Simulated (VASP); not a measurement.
# KRb2BiF6 (Fm-3m) in VASP: further runs

KRb2BiF6 is run at these levels: r2SCAN; tasks: single point.

Program: VASP 6.6.1. These are calculated values, not measurements. Logs are shortened: lines on timing, memory, paths and dates and some standing lists are left out, and cuts for length are marked.

**1. The cell of the first run**

Symmetry: Fm-3m, No. 225, cubic system. Conventional cell: a = 9.298 Å, b = 9.298 Å, c = 9.298 Å, α = 90.00°, β = 90.00°, γ = 90.00°. K (site symmetry m-3m) has 6 F at 2.42 Å within 3.2 Å. Within 4.3 Å of Rb (site symmetry -43m) lie 12 F at 3.29 Å and 4 K at 4.03 Å and 4 Bi at 4.03 Å. Bi (site symmetry m-3m) has 6 F at 2.22 Å within 2.9 Å. Within 2.9 Å of F (site symmetry 4mm) lie 1 Bi at 2.22 Å and 1 K at 2.42 Å.

**2. Single point, r2SCAN**

POSCAR

```
KRb2BiF6
1.0
    0.0000000000      4.6490199500      4.6490199500
    4.6490199500      0.0000000000      4.6490199500
    4.6490199500      4.6490199500      0.0000000000
K Rb Bi F
1 2 1 6
Direct
    0.5000000000      0.5000000000      0.5000000000
    0.2500000000      0.2500000000      0.2500000000
    0.7500000000      0.7500000000      0.7500000000
    0.0000000000      0.0000000000      0.0000000000
    0.7607742959      0.2392257041      0.2392257041
    0.2392257041      0.7607742959      0.2392257041
    0.2392257041      0.7607742959      0.7607742959
    0.7607742959      0.2392257041      0.7607742959
    0.2392257041      0.2392257041      0.7607742959
    0.7607742959      0.7607742959      0.2392257041
```

INCAR.step1

```
ALGO     = Normal         # electronic algorithm
EDIFF    = 1E-4           # SCF threshold, eV
ENCUT    = 520            # plane-wave cutoff, eV
GGA      = PE             # functional
ISMEAR   = -1             # smearing method
LASPH    = True           # aspherical terms in the spheres
LCHARG   = False          # write CHGCAR
LREAL    = False          # projectors in reciprocal space
LWAVE    = True           # write WAVECAR
NBANDS   = 53             # bands
NELM     = 100            # most SCF steps
PREC     = Accurate       # precision mode
SIGMA    = 0.02           # smearing width, eV
```

INCAR.step2

```
ALGO     = Normal         # electronic algorithm
EDIFF    = 1E-7           # SCF threshold, eV
ENCUT    = 520            # plane-wave cutoff, eV
ISIF     = 2              # what is computed and relaxed
ISMEAR   = -1             # smearing method
ISTART   = 1            
LASPH    = True           # aspherical terms in the spheres
LCHARG   = True           # write CHGCAR
LELF     = True           # ELF
LMIXTAU  = True         
LREAL    = False          # projectors in reciprocal space
LVHAR    = True         
LWAVE    = False          # write WAVECAR
METAGGA  = R2SCAN         # meta-GGA
NBANDS   = 53             # bands
NELM     = 100            # most SCF steps
PREC     = Accurate       # precision mode
SIGMA    = 0.02           # smearing width, eV
```

KPOINTS

```
k-points
0
Gamma
  6 6 6
```

Potentials or basis: VASP PAW PBE potentials, release 64 (K_sv, Rb_sv, Bi_d, F).

Command:

```
> cat potpaw_PBE.64/K_sv/POTCAR potpaw_PBE.64/Rb_sv/POTCAR potpaw_PBE.64/Bi_d/POTCAR potpaw_PBE.64/F/POTCAR > POTCAR
> cp INCAR.step1 INCAR
> mpirun -np 1 vasp_std > vasp.out
> cp INCAR.step2 INCAR
> mpirun -np 1 vasp_std > vasp.out
```

OUTCAR:

```text
EDIFF = 1E-7
   ENCUT = 520
   ISIF = 2
   ISMEAR = -1
   ISTART = 1
   LASPH = True
   LREAL = False
   METAGGA = R2SCAN
   NELM = 100
   PREC = Accurate

 ion  position               nearest neighbor table
   1  0.500  0.500  0.500-   5 2.42   6 2.42   7 2.42   8 2.42   9 2.42  10 2.42   2 4.03   2 4.03
                             2 4.03   3 4.03   2 4.03   3 4.03   3 4.03   3 4.03
   2  0.250  0.250  0.250-  10 3.29  10 3.29   9 3.29   9 3.29   7 3.29   8 3.29   7 3.29   8 3.29
                             5 3.29   5 3.29   6 3.29   6 3.29   1 4.03   4 4.03   4 4.03   4 4.03
   3  0.750  0.750  0.750-  10 3.29  10 3.29   9 3.29   9 3.29   6 3.29   8 3.29   5 3.29   8 3.29
                             7 3.29   6 3.29   7 3.29   5 3.29   4 4.03   1 4.03   1 4.03   4 4.03
   4  0.000  0.000  0.000-   5 2.22   6 2.22   7 2.22   8 2.22   9 2.22  10 2.22   3 4.03   3 4.03
                             2 4.03   3 4.03   3 4.03   2 4.03   2 4.03   2 4.03
   5  0.761  0.239  0.239-   4 2.22   1 2.42   3 3.29   2 3.29   3 3.29   2 3.29
   6  0.239  0.761  0.239-   4 2.22   1 2.42   3 3.29   2 3.29   3 3.29   2 3.29
   7  0.239  0.761  0.761-   4 2.22   1 2.42   3 3.29   3 3.29   2 3.29   2 3.29
   8  0.761  0.239  0.761-   4 2.22   1 2.42   3 3.29   3 3.29   2 3.29   2 3.29
   9  0.239  0.239  0.761-   4 2.22   1 2.42   3 3.29   2 3.29   3 3.29   2 3.29
  10  0.761  0.761  0.239-   4 2.22   1 2.42   3 3.29   3 3.29   2 3.29   2 3.29

  LATTYP: Found a face centered cubic cell.
 ALAT       =     9.2980399000

  Lattice vectors:

 A1 = (   0.0000000000,   4.6490199500,   4.6490199500)
 A2 = (   4.6490199500,   0.0000000000,   4.6490199500)
 A3 = (   4.6490199500,   4.6490199500,   0.0000000000)

Analysis of symmetry for initial positions (statically):
=====================================================================
 Subroutine PRICEL returns:
 Original cell was already a primitive cell.

 Routine SETGRP: Setting up the symmetry group for a
 face centered cubic supercell.

 Subroutine GETGRP returns: Found 48 space group operations
 (whereof 48 operations were pure point group operations)
 out of a pool of 48 trial point group operations.

The static configuration has the point symmetry O_h .

Analysis of symmetry for dynamics (positions and initial velocities):
=====================================================================
 Subroutine PRICEL returns:
 Original cell was already a primitive cell.

 Routine SETGRP: Setting up the symmetry group for a
 face centered cubic supercell.

 Subroutine GETGRP returns: Found 48 space group operations
 (whereof 48 operations were pure point group operations)
 out of a pool of 48 trial point group operations.

The dynamic configuration has the point symmetry O_h .

[... 119 lines left out ...]
   EFERMI =   0.00;   METHOD = LEGACY
   ISMEAR =    -1;   SIGMA  =   0.02  broadening in eV -4-tet -1-fermi 0-gaus
   EFERMI_NEDOS =   21; number of points for ismear=-14 and -15
   IALGO  =     38    algorithm
   IMIX   =      4    mixing-type and parameters
     AMIX     =   0.40;   BMIX     =  1.00
     AMIX_MAG =   1.60;   BMIX_MAG =  1.00
  volume/ion in A,a.u.               =      20.10       135.62
  Fermi-wavevector in a.u.,A,eV,Ry     =   1.224043  2.313105 20.385339  1.498280
  Thomas-Fermi vector in A             =   2.359132
   LORBIT       =      0    0 simple, 1 ext, 2 COOP (PROOUT), +10 PAW based schemes
   METAGGA = R2SCAN    functional components
   LHFCALC =     F    Hartree Fock is set to
   AEXX    =    0.0000 exact exchange contribution
   IVDW    =     0    specifies the selected vdW correction
   LEPSILON=     F    determine dielectric tensor
   LRPA    =     F    only Hartree local field effects (RPA)
 non-spin polarized calculation
  energy-cutoff  :      520.00
  volume of cell :      200.96
 maximum number of plane-waves:      5444
 NGX is ok and might be reduce to    50
   NGX = 25   NGY = 25   NGZ = 25

 number of electron      84.0000049 magnetization

 Free energy of the ion-electron system (eV)
  ---------------------------------------------------
  ext. energy  EPLUGINS =         0.00000000
  ---------------------------------------------------
  free energy    TOTEN  =      -138.79040984 eV

  energy without entropy =     -138.79040984  energy(sigma->0) =     -138.79040984

 E-fermi :   0.0387     XC(G=0):  -8.8905

 val. band max:       -0.3737407662   @ k =   0.5000   0.0000   0.0000
 cond. band min:       4.9314186014   @ k =   0.1667   0.1667   0.0000
 fundamental gap:      5.3051593676
 Fermi energy:         0.0387487412

 k-point     1 :       0.0000    0.0000    0.0000
  band No.  band energies     occupation
      1     -28.1025      2.00000
      2     -26.5460      2.00000
      3     -26.5277      2.00000
      4     -23.7727      2.00000
      5     -23.7727      2.00000
      6     -23.3086      2.00000
[... 885 lines left out ...]
     52       8.9310      0.00000
     53       9.0353      0.00000

------------------------ aborting loop because EDIFF is reached ----------------------------------------

  FORCE on cell =-STRESS in cart. coord.  units (eV):
  Direction    XX          YY          ZZ          XY          YZ          ZX
  --------------------------------------------------------------------------------------
  -------------------------------------------------------------------------------------
  Total        3.1701453      3.1701453      3.1701453      0.0000000      0.0000000      0.0000000
  in kB       25.2740896     25.2740896     25.2740896      0.0000000      0.0000000      0.0000000
  external PRESSURE =      25.2740896 kB  Pullay stress =       0.0000000 kB

 VOLUME and BASIS-vectors are now :
 -----------------------------------------------------------------------------
  energy-cutoff  :      520.00
  volume of cell :      200.96
      direct lattice vectors                 reciprocal lattice vectors
     0.000000000  4.649019950  4.649019950    -0.107549549  0.107549549  0.107549549
     4.649019950  0.000000000  4.649019950     0.107549549 -0.107549549  0.107549549
     4.649019950  4.649019950  0.000000000     0.107549549  0.107549549 -0.107549549

 POSITION                                       TOTAL-FORCE (eV/Angst)
 -----------------------------------------------------------------------------------
      4.64902      4.64902      4.64902        -0.000000     -0.000000     -0.000000
      2.32451      2.32451      2.32451        -0.000000     -0.000000     -0.000000
      6.97353      6.97353      6.97353        -0.000000     -0.000000     -0.000000
      0.00000      0.00000      0.00000        -0.000000     -0.000000     -0.000000
      2.22433      4.64902      4.64902         0.051540     -0.000000     -0.000000
      4.64902      2.22433      4.64902        -0.000000      0.051540     -0.000000
      7.07371      4.64902      4.64902        -0.051540     -0.000000     -0.000000
      4.64902      7.07371      4.64902        -0.000000     -0.051540     -0.000000
      4.64902      4.64902      2.22433        -0.000000     -0.000000      0.051540
      4.64902      4.64902      7.07371        -0.000000     -0.000000     -0.051540
 -----------------------------------------------------------------------------------
    total drift:                               -0.000000     -0.000000     -0.000000

  FREE ENERGIE OF THE ION-ELECTRON SYSTEM (eV)
  ---------------------------------------------------
  free  energy   TOTEN  =      -138.7904098434 eV

  energy  without entropy=     -138.7904098434  energy(sigma->0) =     -138.79040984
```

It took 16 min on 1 thread of Intel Xeon Platinum 8259CL at 2.50GHz (Skylake/Cascade Lake), shared host; peak memory 0.49 GiB.

Results:

```
Free energy            : -138.7904 eV
Pressure               : 2.5 GPa
Largest force          : 0.052 eV/Å
Band gap on the k mesh : 5.31 eV (least direct gap 5.37 eV)
```

Forces on the atoms (eV/Å):
```
K    0.000  0.000  0.000
Rb   0.000  0.000  0.000
Rb   0.000  0.000  0.000
Bi   0.000  0.000  0.000
F    0.052  0.000  0.000
F    0.000  0.052  0.000
F   -0.052  0.000  0.000
F    0.000 -0.052  0.000
F    0.000  0.000  0.052
F    0.000  0.000 -0.052
```

Levels at points of the mesh, in eV from the valence-band top:
| k point | band 40 | band 41 | band 42 | band 43 | band 44 | band 45 |
| --- | --- | --- | --- | --- | --- | --- |
| (0.00, 0.00, 0.00) | -2.44 | -2.44 | -0.48 | 5.44 | 5.84 | 5.84 |
| (0.50, 0.00, 0.00) | -2.56 | -2.55 | 0.00 | 5.37 | 6.06 | 6.06 |
| (0.50, 0.50, 0.00) | -2.76 | -2.45 | -0.28 | 5.60 | 6.28 | 6.28 |

Caveat: the PAW data sets were made with another functional, which shifts forces and pressure a little; spin-orbit coupling is left out, which moves the levels of the heavy elements.

(Continued in part 2 of 2.)
